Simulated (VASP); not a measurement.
# YIn (Pm-3m) in VASP: further runs, part 2 of 2

VASP 6.6.1. The steps go on from the part before.

### Step 3. Electric field gradients, PBEsol (volume scaled by 1.06, PAW files)

INCAR reads:

```
  PREC = Accurate
  ENCUT = 520
  EDIFF = 1E-8
  ISMEAR = -1
  SIGMA = 0.05
  LREAL = F
  LASPH = T
  NELM = 60
  ALGO = Normal
  ISIF = 2
  LWAVE = F
  LCHARG = F
  GGA = PS
  LEFG = T
  NBANDS = 19
```

KPOINTS reads:

```
regular mesh
0
Gamma
  9 9 9
```

POSCAR reads:

```
YIn
1.0
    3.8331517153      0.0000000000      0.0000000000
    0.0000000000      3.8331517153      0.0000000000
    0.0000000000      0.0000000000      3.8331517153
Y In
1 1
Direct
    0.5000000000      0.5000000000      0.5000000000
    0.0000000000      0.0000000000      0.0000000000
```

Potentials or basis: VASP PAW PBE potentials, release 64 (Y_sv, In_d).

Started as:

```bash
$ cat potpaw_PBE.64/Y_sv/POTCAR potpaw_PBE.64/In_d/POTCAR > POTCAR
$ mpirun -np 1 vasp_std > vasp.out
```

OUTCAR:

```text
PREC = Accurate
   ENCUT = 520
   EDIFF = 1E-8
   ISMEAR = -1
   LREAL = F
   LASPH = T
   NELM = 60
   ISIF = 2
   GGA = PS

 ion  position               nearest neighbor table
   1  0.500  0.500  0.500-   2 3.32   2 3.32   2 3.32   2 3.32   2 3.32   2 3.32   2 3.32   2 3.32

   2  0.000  0.000  0.000-   1 3.32   1 3.32   1 3.32   1 3.32   1 3.32   1 3.32   1 3.32   1 3.32

  LATTYP: Found a simple cubic cell.
 ALAT       =     3.8331517153

  Lattice vectors:

 A1 = (   3.8331517153,   0.0000000000,   0.0000000000)
 A2 = (   0.0000000000,   3.8331517153,   0.0000000000)
 A3 = (   0.0000000000,   0.0000000000,   3.8331517153)

Analysis of symmetry for initial positions (statically):
=====================================================================
 Subroutine PRICEL returns:
 Original cell was already a primitive cell.

 Routine SETGRP: Setting up the symmetry group for a
 simple cubic supercell.

 Subroutine GETGRP returns: Found 48 space group operations
 (whereof 48 operations were pure point group operations)
 out of a pool of 48 trial point group operations.

The static configuration has the point symmetry O_h .

Analysis of symmetry for dynamics (positions and initial velocities):
=====================================================================
 Subroutine PRICEL returns:
 Original cell was already a primitive cell.

 Routine SETGRP: Setting up the symmetry group for a
 simple cubic supercell.

 Subroutine GETGRP returns: Found 48 space group operations
 (whereof 48 operations were pure point group operations)
 out of a pool of 48 trial point group operations.

The dynamic configuration has the point symmetry O_h .

 Subroutine INISYM returns: Found 48 space group operations
 (whereof 48 operations are pure point group operations),
 and found     1 'primitive' translations

----------------------------------------------------------------------------------------

                                     Primitive cell

  volume of cell :      56.3207

  direct lattice vectors                    reciprocal lattice vectors
     3.833151715  0.000000000  0.000000000     0.260881925  0.000000000  0.000000000
     0.000000000  3.833151715  0.000000000     0.000000000  0.260881925  0.000000000
     0.000000000  0.000000000  3.833151715     0.000000000  0.000000000  0.260881925

  length of vectors
     3.833151715  3.833151715  3.833151715     0.260881925  0.260881925  0.260881925

  position of ions in fractional coordinates (direct lattice)
     0.500000000  0.500000000  0.500000000
     0.000000000  0.000000000  0.000000000

  ion indices of the primitive-cell ions
   primitive index   ion index
                 1           1
                 2           2

----------------------------------------------------------------------------------------

 KPOINTS: regular mesh

Automatic generation of k-mesh.
 Grid dimensions read from file:
 generate k-points for:    9    9    9
[... 70 lines left out ...]
   ISIF   =      2    stress and relaxation
   ISYM   =      2    0-nonsym 1-usesym 2-fastsym
   POTIM  = 0.5000    time-step for ionic-motion
   TEBEG  =    0.0;   TEEND  =   0.0 temperature during run
   PSTRESS=    0.0 pullay stress
   NELECT =      24.0000    total number of electrons
   NUPDOWN=      -1.0000    fix difference up-down
   EMIN   =  10.00;   EMAX   =-10.00  energy-range for DOS
   EFERMI =   0.00;   METHOD = LEGACY
   ISMEAR =    -1;   SIGMA  =   0.05  broadening in eV -4-tet -1-fermi 0-gaus
   EFERMI_NEDOS =   21; number of points for ismear=-14 and -15
   IALGO  =     38    algorithm
   IMIX   =      4    mixing-type and parameters
     AMIX     =   0.40;   BMIX     =  1.00
     AMIX_MAG =   1.60;   BMIX_MAG =  1.00
  volume/ion in A,a.u.               =      28.16       190.04
  Fermi-wavevector in a.u.,A,eV,Ry     =   1.231939  2.328027 20.649207  1.517674
  Thomas-Fermi vector in A             =   2.366729
   LORBIT       =      0    0 simple, 1 ext, 2 COOP (PROOUT), +10 PAW based schemes
   GGA     = PS    functional components
   LHFCALC =     F    Hartree Fock is set to
   AEXX    =    0.0000 exact exchange contribution
   IVDW    =     0    specifies the selected vdW correction
   LEPSILON=     F    determine dielectric tensor
   LRPA    =     F    only Hartree local field effects (RPA)
 non-spin polarized calculation
  energy-cutoff  :      520.00
  volume of cell :       56.32
 maximum number of plane-waves:      1528
 NGX is ok and might be reduce to    30
   NGX = 15   NGY = 15   NGZ = 15

 number of electron      23.9999988 magnetization

 Free energy of the ion-electron system (eV)
  ---------------------------------------------------
  ext. energy  EPLUGINS =         0.00000000
  ---------------------------------------------------
  free energy    TOTEN  =       -10.82901280 eV

  energy without entropy =      -10.81903015  energy(sigma->0) =      -10.82402148

 E-fermi :   5.3785     XC(G=0): -10.1261

 val. band max:        5.3768811855   @ k =   0.3333   0.3333   0.3333
 cond. band min:       5.4124926317   @ k =   0.3333   0.0000   0.0000
 fundamental gap:      0.0356114462
 Fermi energy:         5.3784528223

 k-point     1 :       0.0000    0.0000    0.0000
  band No.  band energies     occupation
      1     -37.7023      2.00000
      2     -17.6319      2.00000
      3     -17.6319      2.00000
      4     -17.6319      2.00000
      5      -8.9035      2.00000
      6      -8.9035      2.00000
[... 505 lines left out ...]
      6      -8.8673      2.00000
[... 11 lines left out ...]
     18      10.7748      0.00000
     19      11.9896      0.00000

 [... further k-points ...]

------------------------ aborting loop because EDIFF is reached ----------------------------------------

  FORCE on cell =-STRESS in cart. coord.  units (eV):
  Direction    XX          YY          ZZ          XY          YZ          ZX
  --------------------------------------------------------------------------------------
  -------------------------------------------------------------------------------------
  Total       -1.8106372     -1.8106372     -1.8106372     -0.0000000      0.0000000     -0.0000000
  in kB      -51.5079182    -51.5079182    -51.5079182     -0.0000000      0.0000000     -0.0000000
  external PRESSURE =     -51.5079182 kB  Pullay stress =       0.0000000 kB

 VOLUME and BASIS-vectors are now :
 -----------------------------------------------------------------------------
  energy-cutoff  :      520.00
  volume of cell :       56.32
      direct lattice vectors                 reciprocal lattice vectors
     3.833151715  0.000000000  0.000000000     0.260881925  0.000000000  0.000000000
     0.000000000  3.833151715  0.000000000     0.000000000  0.260881925  0.000000000
     0.000000000  0.000000000  3.833151715     0.000000000  0.000000000  0.260881925

 POSITION                                       TOTAL-FORCE (eV/Angst)
 -----------------------------------------------------------------------------------
      1.91658      1.91658      1.91658         0.000000      0.000000      0.000000
      0.00000      0.00000      0.00000         0.000000      0.000000      0.000000
 -----------------------------------------------------------------------------------
    total drift:                                0.000000      0.000000     -0.000000

  FREE ENERGIE OF THE ION-ELECTRON SYSTEM (eV)
  ---------------------------------------------------
  free  energy   TOTEN  =       -10.8290127980 eV

  energy  without entropy=      -10.8190301537  energy(sigma->0) =      -10.82402148

 Electric field gradients (V/A^2)
---------------------------------------------------------------------
 ion       V_xx      V_yy      V_zz      V_xy      V_xz      V_yz
---------------------------------------------------------------------
   1       0.000     0.000    -0.000    -0.000     0.000    -0.000
   2      -0.000    -0.000    -0.000     0.000    -0.000     0.000
---------------------------------------------------------------------

 Electric field gradients after diagonalization (V/A^2)
 (convention: |V_zz| > |V_xx| > |V_yy|)
----------------------------------------------------------------------
 ion       V_xx      V_yy      V_zz     asymmetry (V_yy - V_xx)/ V_zz
----------------------------------------------------------------------
   1       0.000     0.000    -0.000       0.700
   2      -0.000    -0.000    -0.000      -0.333
----------------------------------------------------------------------

           NMR quadrupolar parameters

 Cq : quadrupolar parameter    Cq=e*Q*V_zz/h
 eta: asymmetry parameters     (V_yy - V_xx)/ V_zz
 Q  : nuclear electric quadrupole moment in mb (millibarn)
----------------------------------------------------------------------
 ion       Cq(MHz)       eta       Q (mb)
----------------------------------------------------------------------
   1      -0.000       0.700       1.000
   2      -0.000      -0.333       1.000
----------------------------------------------------------------------
```

OSZICAR:

```text
N       E                     dE             d eps       ncg     rms          rms(c)
DAV:   1     0.170953404949E+03    0.17095E+03   -0.11855E+04  1330   0.144E+03
DAV:   2     0.225460810282E+01   -0.16870E+03   -0.16435E+03  1364   0.364E+02
DAV:   3    -0.109081662444E+02   -0.13163E+02   -0.13019E+02  2225   0.904E+01
DAV:   4    -0.113913855194E+02   -0.48322E+00   -0.47670E+00  1824   0.127E+01
DAV:   5    -0.114127554946E+02   -0.21370E-01   -0.21346E-01  1940   0.244E+00    0.229E+01
DAV:   6    -0.109128132612E+02    0.49994E+00   -0.63074E-01  1515   0.559E+00    0.150E+01
DAV:   7    -0.108467979631E+02    0.66015E-01   -0.69691E-01  1711   0.634E+00    0.309E+00
DAV:   8    -0.108295975320E+02    0.17200E-01   -0.13667E-01  1468   0.253E+00    0.528E-01
DAV:   9    -0.108290316105E+02    0.56592E-03   -0.70319E-03  1644   0.567E-01    0.196E-01
DAV:  10    -0.108290146945E+02    0.16916E-04   -0.34004E-04  1667   0.157E-01    0.183E-01
DAV:  11    -0.108290140161E+02    0.67841E-06   -0.75090E-05  1945   0.707E-02    0.310E-02
DAV:  12    -0.108290123092E+02    0.17069E-05   -0.59665E-06  1506   0.219E-02    0.102E-02
DAV:  13    -0.108290127833E+02   -0.47412E-06   -0.40970E-07  1860   0.533E-03    0.585E-03
DAV:  14    -0.108290128176E+02   -0.34342E-07   -0.25346E-08  1420   0.132E-03    0.129E-03
DAV:  15    -0.108290127910E+02    0.26672E-07   -0.40942E-09   899   0.523E-04    0.340E-04
DAV:  16    -0.108290128012E+02   -0.10198E-07   -0.16191E-09   824   0.346E-04    0.125E-04
DAV:  17    -0.108290127980E+02    0.31928E-08   -0.51941E-10   803   0.215E-04
   1 F= -.10829013E+02 E0= -.10824021E+02  d E =-.998264E-02
```

stdout:

```text
POSCAR found type information on POSCAR Y In
 POSCAR found :  2 types and       2 ions
 scaLAPACK will be used
 -----------------------------------------------------------------------------
|                                                                             |
|                                                                             |
|     You enforced a specific xc type in the INCAR file but a different       |
|     I HOPE YOU KNOW WHAT YOU ARE DOING!                                     |
|                                                                             |
 -----------------------------------------------------------------------------

 LDA part: xc-table for (Slater+PW92), standard interpolation
 POSCAR, INCAR and KPOINTS ok, starting setup
 FFT: planning ... GRIDC
 FFT: planning ... GRID_SOFT
 FFT: planning ... GRID
 WAVECAR not read
 entering main loop
ion   1

ion   2
```

Wall time 18 s (1 thread of AMD EPYC 9R45 (Zen 5), shared host); peak memory 0.18 GiB.

What came out:

- Free energy: -10.8290 eV
- Pressure: -5.2 GPa
- Band gap on the k mesh: none (metal or under the smearing width)

Electric field gradients, principal values (V/Å²):
```
atom    Vxx    Vyy    Vzz
 1 Y  0.000  0.000  0.000
2 In  0.000  0.000  0.000
```

Caveat: the PAW data sets were made with another functional, which shifts forces and pressure a little.
